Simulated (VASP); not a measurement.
## Tl: molecular dynamics

What do the atoms of Tl do when heated? The start is a computed cell from the Materials Project.

Method: LDA; plane waves and PAW (Tl), in VASP 6.6.1.

## 1. Starting point

Symmetry: P6_3/mmc, No. 194, hexagonal system. The conventional cell has a = 3.509 Å, b = 3.509 Å, c = 11.266 Å, α = 90.00°, β = 90.00°, γ = 120.00°. Nearest to Tl lie 12 Tl at 3.47 to 3.51 Å. Nearest to Tl lie 12 Tl at 3.47 to 3.51 Å.

## 2. Relax the host

First cell and atoms are relaxed at a raised cutoff, so that later runs start from this functional's own cell.

INCAR

```
SYSTEM = Tl
PREC = Accurate
ENCUT = 350
EDIFF = 1E-06
NELM = 120
ISMEAR = 1
SIGMA = 0.15
LREAL = .FALSE.
ALGO = Normal
GGA = CA
NBANDS = 12
LORBIT = 11
LWAVE = .FALSE.
LCHARG = .FALSE.
KPAR = 4
LASPH = .TRUE.
IBRION = 2
NSW = 40
ISIF = 3
EDIFFG = -0.02
POTIM = 0.4
```

POSCAR

```
Tl
1.0
    3.5086375776      0.0000000000      0.0000000000
   -1.7543187888      3.0385692748      0.0000000000
    0.0000000000      0.0000000000     11.2656046300
Tl
4
Direct
    0.6666666667      0.3333333333      0.7500000000
    0.0000000000      0.0000000000      0.5000000000
    0.3333333333      0.6666666667      0.2500000000
    0.0000000000      0.0000000000      0.0000000000
```

KPOINTS

```
Automatic mesh
0
Gamma
8 8 2
0 0 0
```

The projector-augmented-wave data sets are Tl (LDA family, release 64).

Started as:

```
$ mpirun -np 4 vasp_std
```

The log of the run:

```text
[banner, memory and clock lines left out]
running    4 mpi-ranks, on    1 nodes
 distrk:  each k-point on    1 cores,    4 groups
 distr:  one band on    1 cores,    1 groups

 POSCAR found type information on POSCAR Tl
 POSCAR found :  1 types and       4 ions
 LDA part: xc-table for (Slater(with rela. corr.)+CA(PZ))
 , standard interpolation
 POSCAR, INCAR and KPOINTS ok, starting setup
 FFT: planning ... GRIDC
 FFT: planning ... GRID_SOFT
 FFT: planning ... GRID
 WAVECAR not read
 entering main loop
       N       E                     dE             d eps       ncg     rms          rms(c)
DAV:   1     0.422424213928E+02    0.42242E+02   -0.24617E+03   480   0.514E+02
DAV:   2    -0.738034036826E+01   -0.49623E+02   -0.47847E+02   624   0.104E+02
DAV:   3    -0.114747471409E+02   -0.40944E+01   -0.39153E+01   612   0.311E+01
DAV:   4    -0.115669451366E+02   -0.92198E-01   -0.91334E-01   624   0.518E+00
DAV:   5    -0.115689791086E+02   -0.20340E-02   -0.20335E-02   652   0.769E-01    0.105E+00
DAV:   6    -0.115282235374E+02    0.40756E-01   -0.83330E-03   596   0.408E-01    0.633E-01
DAV:   7    -0.115030325153E+02    0.25191E-01   -0.18120E-02   572   0.580E-01    0.413E-02
DAV:   8    -0.115031880673E+02   -0.15555E-03   -0.92352E-04   588   0.174E-01    0.180E-02
DAV:   9    -0.115032068684E+02   -0.18801E-04   -0.12775E-04   588   0.530E-02    0.106E-02
DAV:  10    -0.115032075722E+02   -0.70381E-06   -0.66225E-06   664   0.129E-02
   1 F= -.11503208E+02 E0= -.11503587E+02  d E =-.115032E+02
 curvature:   0.00 expect dE= 0.000E+00 dE for cont linesearch  0.000E+00
 trial: gam= 0.00000 g(F)=  0.432E-49 g(S)=  0.171E+00 ort = 0.000E+00 (trialstep = 0.100E+01)
 search vector abs. value=  0.171E+00
 bond charge predicted
       N       E                     dE             d eps       ncg     rms          rms(c)
DAV:   1    -0.116554980172E+02   -0.15229E+00   -0.16563E+00   492   0.582E+00    0.674E-01
DAV:   2    -0.116338366178E+02    0.21661E-01   -0.36579E-02   532   0.112E+00    0.400E-01
DAV:   3    -0.116193438543E+02    0.14493E-01   -0.18938E-02   516   0.584E-01    0.274E-02
DAV:   4    -0.116194687307E+02   -0.12488E-03   -0.40845E-04   608   0.121E-01    0.251E-02
DAV:   5    -0.116195561186E+02   -0.87388E-04   -0.34113E-05   572   0.287E-02    0.360E-03
DAV:   6    -0.116195576236E+02   -0.15050E-05   -0.14075E-06   412   0.672E-03    0.166E-03
DAV:   7    -0.116195578207E+02   -0.19709E-06   -0.28441E-07   288   0.298E-03
   2 F= -.11619558E+02 E0= -.11619199E+02  d E =-.116350E+00
[... from here on, the cycles between the ionic steps are left out ...]
   3 F= -.11631419E+02 E0= -.11630616E+02  d E =-.128212E+00
   4 F= -.11631522E+02 E0= -.11630710E+02  d E =-.128314E+00
   5 F= -.11644214E+02 E0= -.11645342E+02  d E =-.126926E-01
   6 F= -.11680858E+02 E0= -.11681906E+02  d E =-.493363E-01
   7 F= -.11685707E+02 E0= -.11687153E+02  d E =-.541852E-01
   8 F= -.11696921E+02 E0= -.11697164E+02  d E =-.653997E-01
   9 F= -.11697501E+02 E0= -.11697609E+02  d E =-.659791E-01
  10 F= -.11697333E+02 E0= -.11697434E+02  d E =0.167272E-03
 trial-energy change:    0.000167  1 .order    0.000149   -0.002588    0.002885
 step:   1.1640(harm=  1.1766)  dis= 0.00000  next Energy=   -11.698104 (dE=-0.603E-03)
 bond charge predicted
       N       E                     dE             d eps       ncg     rms          rms(c)
DAV:   1    -0.116984848905E+02   -0.11516E-02   -0.15955E-02   488   0.554E-01    0.682E-02
DAV:   2    -0.116982526059E+02    0.23228E-03   -0.34438E-04   544   0.109E-01    0.402E-02
DAV:   3    -0.116981019198E+02    0.15069E-03   -0.19243E-04   488   0.584E-02    0.290E-03
DAV:   4    -0.116981031249E+02   -0.12052E-05   -0.42545E-06   560   0.122E-02    0.261E-03
DAV:   5    -0.116981040268E+02   -0.90187E-06   -0.30256E-07   240   0.285E-03
  11 F= -.11698104E+02 E0= -.11698209E+02  d E =-.603354E-03
 curvature:  -0.59 expect dE=-0.293E-06 dE for cont linesearch -0.132E-07
 trial: gam= 0.00727 g(F)=  0.570E-49 g(S)=  0.492E-06 ort =-0.482E-05 (trialstep = 0.222E+01)
 search vector abs. value=  0.478E-06
 reached required accuracy - stopping structural energy minimisation
```

The job ended after 42 s (4 MPI ranks of AMD EPYC 7R43, shared host; peak memory 0.6 GiB).

Lines that name or quote the potential files are left out of all logs, and their timing lines are given in words.

From OUTCAR (step 2):

```text
ion  position               nearest neighbor table
   1  0.667  0.333  0.750-   2 3.47   4 3.47   2 3.47   4 3.47   2 3.47   4 3.47
   2  0.000  0.000  0.500-   1 3.47   3 3.47   3 3.47   1 3.47   1 3.47   3 3.47
   3  0.333  0.667  0.250-   2 3.47   4 3.47   2 3.47   4 3.47   2 3.47   4 3.47
   4  0.000  0.000  0.000-   1 3.47   3 3.47   3 3.47   1 3.47   1 3.47   3 3.47

  LATTYP: Found a hexagonal cell.
 ALAT       =     3.5086375776
 C/A-ratio  =     3.2108202631

 Subroutine GETGRP returns: Found 24 space group operations
 (whereof 12 operations were pure point group operations)

The static configuration has the point symmetry D_3d.
 The point group associated with its full space group is D_6h.

 Found     20 irreducible k-points:

   k-points           NKPTS =     20   k-points in BZ     NKDIM =     20   number of bands    NBANDS=     12

   dimension x,y,z NGX =    24 NGY =   24 NGZ =   70
   dimension x,y,z NGXF=    48 NGYF=   48 NGZF=  140

   ENCUT  =  350.0 eV  25.72 Ry    5.07 a.u.   5.35  5.35 17.18*2*pi/ulx,y,z

   NELECT =      12.0000    total number of electrons

 k-points in reciprocal lattice and weights: Automatic mesh
   0.00000000  0.00000000  0.00000000       0.008
   0.12500000 -0.00000000  0.00000000       0.047
   0.25000000 -0.00000000  0.00000000       0.047
   0.37500000  0.00000000  0.00000000       0.047
   0.50000000 -0.00000000  0.00000000       0.023
   0.12500000  0.12500000  0.00000000       0.047
   0.25000000  0.12500000  0.00000000       0.094
   0.37500000  0.12500000  0.00000000       0.094
   0.25000000  0.25000000  0.00000000       0.047
[...]
0.25000000  0.25000000  0.50000000       0.047
   0.37500000  0.25000000  0.50000000       0.047

 average (electrostatic) potential at core
       1 -41.0147       2 -41.0870       3 -41.0147       4 -41.0870

 E-fermi :   4.6649

 k-point     1 :       0.0000    0.0000    0.0000
  band No.  band energies     occupation
      1      -5.5623      2.00000
      2      -4.3824      2.00000
      3      -4.3294      2.00000
      4      -1.6855      2.00000
      5       1.4051      2.00000
      6       6.6267     -0.00000
      7       6.6466     -0.00000
      8      13.1067      0.00000
      9      14.4312      0.00000
     10      14.6169      0.00000
    ...

 k-point     2 :       0.1250   -0.0000    0.0000
  band No.  band energies     occupation
      1      -5.2309      2.00000
      2      -4.0514      2.00000
      3      -3.9978      2.00000
      4      -1.4076      2.00000
      5       1.8189      2.00000
      6       6.9126     -0.00000
      7       6.9330     -0.00000
      8      11.3411      0.00000
      9      12.2782      0.00000
     10      12.3264      0.00000
    ...

 k-point     3 :       0.2500   -0.0000    0.0000
  band No.  band energies     occupation
      1      -4.2210      2.00000
      2      -3.0475      2.00000
      3      -2.9931      2.00000
      4      -0.5567      2.00000
      5       2.9927      2.00000
      6       7.1973     -0.00000
      7       7.4450     -0.00000
      8       7.6873      0.00000
      9       8.8512      0.00000
     10       8.9590      0.00000
    ...

  Total       -0.0039702     -0.0039702      0.0044149      0.0000000      0.0000000     -0.0000000
  in kB       -0.0579554     -0.0579554      0.0644461      0.0000000      0.0000000     -0.0000000
  external PRESSURE =      -0.0171549 kB  Pullay stress =       0.0000000 kB

  energy-cutoff  :      350.00
  volume of cell :      109.76
      direct lattice vectors                 reciprocal lattice vectors
     3.278255559 -0.000000000  0.000000000     0.305040282  0.176115089 -0.000000000
    -1.639127780  2.839052594 -0.000000000     0.000000000  0.352230178 -0.000000000
     0.000000000  0.000000000 11.792747379    -0.000000000  0.000000000  0.084797882

 POSITION                                       TOTAL-FORCE (eV/Angst)
 -----------------------------------------------------------------------------------
      1.63913      0.94635      8.84456        -0.000000      0.000000      0.000000
      0.00000      0.00000      5.89637         0.000000     -0.000000     -0.000000
     -0.00000      1.89270      2.94819         0.000000     -0.000000     -0.000000
      0.00000      0.00000      0.00000         0.000000     -0.000000     -0.000000
 -----------------------------------------------------------------------------------
    total drift:                               -0.000000      0.000000      0.000000

  FREE ENERGIE OF THE ION-ELECTRON SYSTEM (eV)
  ---------------------------------------------------
  free  energy   TOTEN  =       -11.6981040268 eV

  energy  without entropy=      -11.6984191204  energy(sigma->0) =      -11.69820906

 reached required accuracy - stopping structural energy minimisation

 total charge
# of ion       s       p       d       tot
------------------------------------------
    1        1.634   0.983   0.080   2.697
    2        1.639   0.964   0.083   2.686
    3        1.634   0.983   0.080   2.697
    4        1.639   0.964   0.083   2.686
--------------------------------------------------
tot          6.546   3.894   0.325  10.765

[... 3 further parts left out ...]
```

CONTCAR:

```
Tl
   1.00000000000000
     3.2782555592516087   -0.0000000000000000    0.0000000000000000
    -1.6391277796258044    2.8390525943494707   -0.0000000000000000
     0.0000000000000000    0.0000000000000000   11.7927473790568733
  Tl
     4
Direct
     0.6666666667000030    0.3333333332999970    0.7500000000000000
     0.0000000000000000    0.0000000000000000    0.5000000000000000
     0.3333333332999970    0.6666666667000030    0.2500000000000000
     0.0000000000000000    0.0000000000000000    0.0000000000000000
```

The k-mesh is coarse for a metal. After so large a change of volume the plane waves of the start cell no longer fit, so the final stress carries a basis-set error. The data set Tl keeps the semicore shell frozen, which is cheaper and a little less accurate. The run keeps the 24 symmetry operations of its start, so it cannot find a distortion of lower symmetry.

Step by step:

```tsv
step	energy less that of the first step (eV)	largest force (eV/Å)	pressure (GPa)	volume (Å³)
1	0.0000	0.0000	-3.13	120.11
2	-0.1163	0.0000	-0.98	112.12
3	-0.1282	0.0000	0.10	109.18
4	-0.1283	0.0000	0.22	108.89
5	-0.1410	0.0000	0.17	108.95
6	-0.1776	0.0000	0.16	109.06
7	-0.1825	0.0000	0.56	108.97
8	-0.1937	0.0000	0.24	109.07
9	-0.1943	0.0000	0.28	109.06
10	-0.1941	0.0000	-0.31	110.56
11	-0.1949	0.0000	0.00	109.76
```

```tsv
conventional cell, symmetrised	before	after	change
a (Å)	3.509	3.278	-6.6 %
b (Å)	3.509	3.278	-6.6 %
c (Å)	11.266	11.793	+4.7 %
volume (Å³/atom)	30.03	27.44	-8.6 %
```

The relaxed structure:

```
Tl
1.0
     3.27826    0.00000    0.00000
    -1.63913    2.83905    0.00000
     0.00000    0.00000   11.79275
Tl
4
Direct
  0.66667 0.33333 0.75000
  0.00000 0.00000 0.50000
  0.33333 0.66667 0.25000
  0.00000 0.00000 0.00000
```

Numbers from this step:

```
electronic cycles       : 65
electrons               : 12
free energy (TOTEN)     : -11.70 eV
energy at zero smearing : -11.70 eV
Fermi energy            : 4.665 eV
metallic                : yes
```

The run ended after 11 ionic steps, 0.195 eV below its first step, once forces and stress met EDIFFG = -0.02.

## 3. Relax the host again, on a new basis

The volume changed by more than 5 %, so the plane waves of the start no longer fit; a second relaxation removes that error.

INCAR, as its differences from that of step 2:

```diff
@@ -17,3 +17,3 @@
 IBRION = 2
-NSW = 40
+NSW = 30
 ISIF = 3
```

POSCAR

```
Tl
1.0
    3.2782555593      0.0000000000      0.0000000000
   -1.6391277796      2.8390525943      0.0000000000
    0.0000000000      0.0000000000     11.7927473791
Tl
4
Direct
    0.6666666667      0.3333333333      0.7500000000
    0.0000000000      0.0000000000      0.5000000000
    0.3333333333      0.6666666667      0.2500000000
    0.0000000000      0.0000000000      0.0000000000
```

KPOINTS is that of step 2.

Started as:

```
$ mpirun -np 4 vasp_std
```

The log of the run:

```text
[... set-up lines as in an earlier step ...]
 entering main loop
       N       E                     dE             d eps       ncg     rms          rms(c)
DAV:   1     0.446365907848E+02    0.44637E+02   -0.25167E+03   480   0.518E+02
DAV:   2    -0.760082610436E+01   -0.52237E+02   -0.50661E+02   628   0.109E+02
DAV:   3    -0.116989099139E+02   -0.40981E+01   -0.39480E+01   584   0.313E+01
DAV:   4    -0.117902944957E+02   -0.91385E-01   -0.91147E-01   592   0.523E+00
DAV:   5    -0.117921883790E+02   -0.18939E-02   -0.18937E-02   656   0.778E-01    0.124E+00
DAV:   6    -0.117332505342E+02    0.58938E-01   -0.90131E-03   628   0.446E-01    0.743E-01
DAV:   7    -0.116979274555E+02    0.35323E-01   -0.17912E-02   588   0.611E-01    0.450E-02
DAV:   8    -0.116980329911E+02   -0.10554E-03   -0.89836E-04   664   0.174E-01    0.229E-02
DAV:   9    -0.116980705052E+02   -0.37514E-04   -0.17136E-04   616   0.585E-02    0.606E-03
DAV:  10    -0.116980673002E+02    0.32050E-05   -0.12845E-05   680   0.176E-02    0.292E-03
DAV:  11    -0.116980670391E+02    0.26108E-06   -0.11479E-06   380   0.588E-03
   1 F= -.11698067E+02 E0= -.11698172E+02  d E =-.116981E+02
 curvature:   0.00 expect dE= 0.000E+00 dE for cont linesearch  0.000E+00
 trial: gam= 0.00000 g(F)=  0.198E-51 g(S)=  0.506E-06 ort = 0.000E+00 (trialstep = 0.100E+01)
 search vector abs. value=  0.507E-06
 reached required accuracy - stopping structural energy minimisation
```

Run time: 5 s. Hardware: 4 MPI ranks; peak memory 0.47 GiB; 17 s of CPU time.

Parts of OUTCAR (step 3):

```text
  LATTYP: Found a hexagonal cell.
 ALAT       =     3.2782555593
 C/A-ratio  =     3.5972629851

 Found     20 irreducible k-points:

   dimension x,y,z NGX =    20 NGY =   20 NGZ =   72
   dimension x,y,z NGXF=    40 NGYF=   40 NGZF=  144

   ENCUT  =  350.0 eV  25.72 Ry    5.07 a.u.   5.00  5.00 17.99*2*pi/ulx,y,z

   NELECT =      12.0000    total number of electrons

 E-fermi :   4.6649

 k-point     1 :       0.0000    0.0000    0.0000
  band No.  band energies     occupation
      1      -5.5624      2.00000
      2      -4.3825      2.00000
      3      -4.3295      2.00000
      4      -1.6856      2.00000
      5       1.4051      2.00000
      6       6.6267     -0.00000
      7       6.6466     -0.00000
      8      13.1066      0.00000
      9      14.4311      0.00000
     10      14.4311      0.00000
    ...

 k-point     2 :       0.1250   -0.0000    0.0000
  band No.  band energies     occupation
      1      -5.2310      2.00000
      2      -4.0514      2.00000
      3      -3.9979      2.00000
      4      -1.4078      2.00000
      5       1.8189      2.00000
      6       6.9125     -0.00000
      7       6.9329     -0.00000
      8      11.3410      0.00000
      9      12.2782      0.00000
     10      12.3263      0.00000
    ...

  Total       -0.0018691     -0.0018691      0.0067458     -0.0000000      0.0000000      0.0000000
  in kB       -0.0272849     -0.0272849      0.0984715     -0.0000000      0.0000000      0.0000000
  external PRESSURE =       0.0146339 kB  Pullay stress =       0.0000000 kB

  energy-cutoff  :      350.00
  volume of cell :      109.76
      direct lattice vectors                 reciprocal lattice vectors
     3.278255559  0.000000000  0.000000000     0.305040282  0.176115089  0.000000000
    -1.639127780  2.839052594  0.000000000     0.000000000  0.352230178  0.000000000
     0.000000000  0.000000000 11.792747379     0.000000000  0.000000000  0.084797882

 POSITION                                       TOTAL-FORCE (eV/Angst)
 -----------------------------------------------------------------------------------
      1.63913      0.94635      8.84456         0.000000      0.000000      0.000000
      0.00000      0.00000      5.89637        -0.000000      0.000000      0.000000
     -0.00000      1.89270      2.94819         0.000000      0.000000     -0.000000
      0.00000      0.00000      0.00000        -0.000000      0.000000      0.000000
 -----------------------------------------------------------------------------------
    total drift:                                0.000000      0.000000     -0.000000

  FREE ENERGIE OF THE ION-ELECTRON SYSTEM (eV)
  ---------------------------------------------------
  free  energy   TOTEN  =       -11.6980670391 eV

  energy  without entropy=      -11.6983815475  energy(sigma->0) =      -11.69817188

[... 5 parts as in an earlier step ...]

[... 7 further parts left out ...]
```

CONTCAR:

```
Tl
   1.00000000000000
     3.2782555592999998    0.0000000000000000    0.0000000000000000
    -1.6391277795999999    2.8390525943000000    0.0000000000000000
     0.0000000000000000    0.0000000000000000   11.7927473790999997
  Tl
     4
Direct
     0.6666666667000030    0.3333333332999970    0.7500000000000000
     0.0000000000000000    0.0000000000000000    0.5000000000000000
     0.3333333332999970    0.6666666667000030    0.2500000000000000
     0.0000000000000000    0.0000000000000000    0.0000000000000000
```

Little changed from the start: no atom moved by 0.005 Å and no cell edge by 0.1 %.

Numbers from this step:

```
electronic cycles : 11
```

The start already met the threshold, so nothing moved.

[end of part 1 of 3]

[Lines on the potential files, build, host, timing and source positions are cut from VASP's logs without a mark.]

[Logs are printed without paths, hosts, clocks, repeated set-up lines and the standing remarks that a program may print on its own settings, such as how far it seeks lower states.]

[Hosts, paths, dates, database ids (printed as entryN), source tags and the programs' standing remarks are cut or masked in the printed files.]

[Runs that stopped without an error message from VASP are left out.]
